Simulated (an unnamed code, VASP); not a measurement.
**Cu2IBr: VASP beside the unnamed code**

Contents of INCAR:

```
SYSTEM = Cu2IBr
PREC = Accurate ; ENCUT = 520
EDIFF = 1E-6 ; ISMEAR = 0
SIGMA = 0.01 ; LREAL = .False.
LASPH = .True. ; NELM = 60
ALGO = Normal ; ISIF = 2
LWAVE = .False. ; LCHARG = .False.
GGA = PE ; NBANDS = 26
```

KPOINTS

```
regular mesh
0
Gamma
  3 3 3
  0 0 0
```

POSCAR

```
Cu2IBr
1.0
    1.9954000000      1.1864000000      6.3909000000
   -1.8326000000      1.1416000000      6.3487000000
    0.0426000000     -2.1955000000      6.3462000000
Cu I Br
2 1 1
Direct
    0.7448000000      0.7721000000      0.7396000000
    0.2870000000      0.2323000000      0.2232000000
    0.9971000000      0.9971000000      0.0109000000
    0.5062000000      0.4818000000      0.5165000000
```

Input for the unnamed code:

```yaml
crystal:
  lattice:
    - [1.9954, 1.1864, 6.3909]
    - [-1.8326, 1.1416, 6.3487]
    - [0.0426, -2.1955, 6.3462]
  atoms:
    - { symbol: Cu, position: [0.7448, 0.7721, 0.7396] }
    - { symbol: Cu, position: [0.287, 0.2323, 0.2232] }
    - { symbol: I, position: [0.9971, 0.9971, 0.0109] }
    - { symbol: Br, position: [0.5062, 0.4818, 0.5165] }
basis:
  ecutwfc: 510.0
kpoints:
  mp_grid:
    grid: [3, 3, 3]
hamiltonian:
  xc: pbe
scf:
  occupations:
    method: fixed
output:
  bader: true
  dos:
    de: 0.1
    projected: true
  forces: true
```

The cell comes from a database or a generator and needn't be the stable form of this composition.

Alike in both runs: task single point; functional PBE; k mesh 3 × 3 × 3; no spin polarisation.

```csv
,VASP,unnamed code
version,VASP 6.6.1,unnamed code
potentials or method,"VASP PAW PBE potentials, release 64 (Cu, I, Br)","plane waves, PAW"
plane-wave cutoff (eV),520,510
occupations,"gaussian, width 0.01 eV",fixed
valence electrons in the cell,36,62
```

|  | VASP | unnamed code | unnamed code less VASP |
| --- | --- | --- | --- |
| gap on the k mesh at the Fermi level (eV) | 0.43 | 0.42 | -0.010 |
| rms of the force components (eV/Å) | 0.048 | 0.048 | -0.0005 |

Atom by atom the forces differ by 0.002 eV/Å (rms over components). The two sets of potentials don't hold the same shells in valence.

Caveats: the k mesh is coarse (spacing up to 0.65 Å⁻¹), so the values aren't converged; spin-orbit coupling is left out, which moves the levels of the heavy elements; an odd mesh through Γ misses points on the zone boundary, where band edges often lie. PBE gaps usually lie below the measured ones, often by a third to a half.
